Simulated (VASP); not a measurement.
Ti: relaxation of the atoms with PBEsol

Slab: Ti, a slab with vacuum.

```
Ti
1.0
     2.89997    0.00000    0.00000
    -1.44998    2.51145    0.00000
     0.00000    0.00000   20.88587
Ti
4
Cartesian
  1.4500 0.8371 7.0000
  0.0000 1.6743 9.2953
  1.4500 0.8371 11.5906
  0.0000 1.6743 13.8859
```

| Item | Value |
| --- | --- |
| Program | VASP 6.6.1 |
| Task | relaxation of the atoms |
| Functional | PBEsol |
| Potentials or basis | VASP PAW PBE potentials, release 64 (Ti_sv) |
| Cutoff | 520 eV |
| k mesh | 12 × 12 × 1 |
| Occupations | gaussian, width 0.1 eV |
| Spin | no spin polarisation |
| Dipole correction | yes |
| Atoms held fixed (from 0) | [0, 1] |
| Further INCAR settings | ALGO = Normal; EDIFF = 1e-07; IBRION = 2; EDIFFG = -0.03; NSW = 70 |

The energy gained by relaxing is 14.1 meV/atom, the ionic steps are 3 and the band gap on the k mesh is zero (band 24 reaches 1.90 eV, above the bottom of band 25 at 1.03 eV).

The path:
| step | energy change (eV) | largest force on free atoms (eV/Å) | pressure (GPa) |
| --- | --- | --- | --- |
| 1 | 0.0000 | 0.7302 | -2.03 |
| 2 | -0.0339 | 0.4895 | -1.87 |
| 3 | -0.0565 | 0.0259 | -1.50 |

Final structure:
```
Ti
1.0
     2.89997    0.00000    0.00000
    -1.44998    2.51145    0.00000
     0.00000    0.00000   20.88587
Ti
4
Direct
  0.66667 0.33333 0.33515
  0.33333 0.66667 0.44505
  0.66667 0.33333 0.55935
  0.33333 0.66667 0.66158
```

Levels at points of the mesh, in eV from the Fermi level:
| k point | band 21 | band 22 | band 23 | band 24 | band 25 | band 26 |
| --- | --- | --- | --- | --- | --- | --- |
| (0.00, 0.00, 0.00) | -0.29 | -0.03 | 0.48 | 0.51 | 0.66 | 0.66 |
| (0.50, 0.00, 0.00) | -1.49 | -1.14 | -0.73 | 0.10 | 0.56 | 0.71 |

It took 8.3 min on 1 × NVIDIA H100 80GB with 1 thread of AMD EPYC 7R13 Processor (Zen 3), with other jobs on the host, peak memory 1.3 GiB.

Caveat: the PAW data sets were made with another functional, which shifts forces and pressure a little.
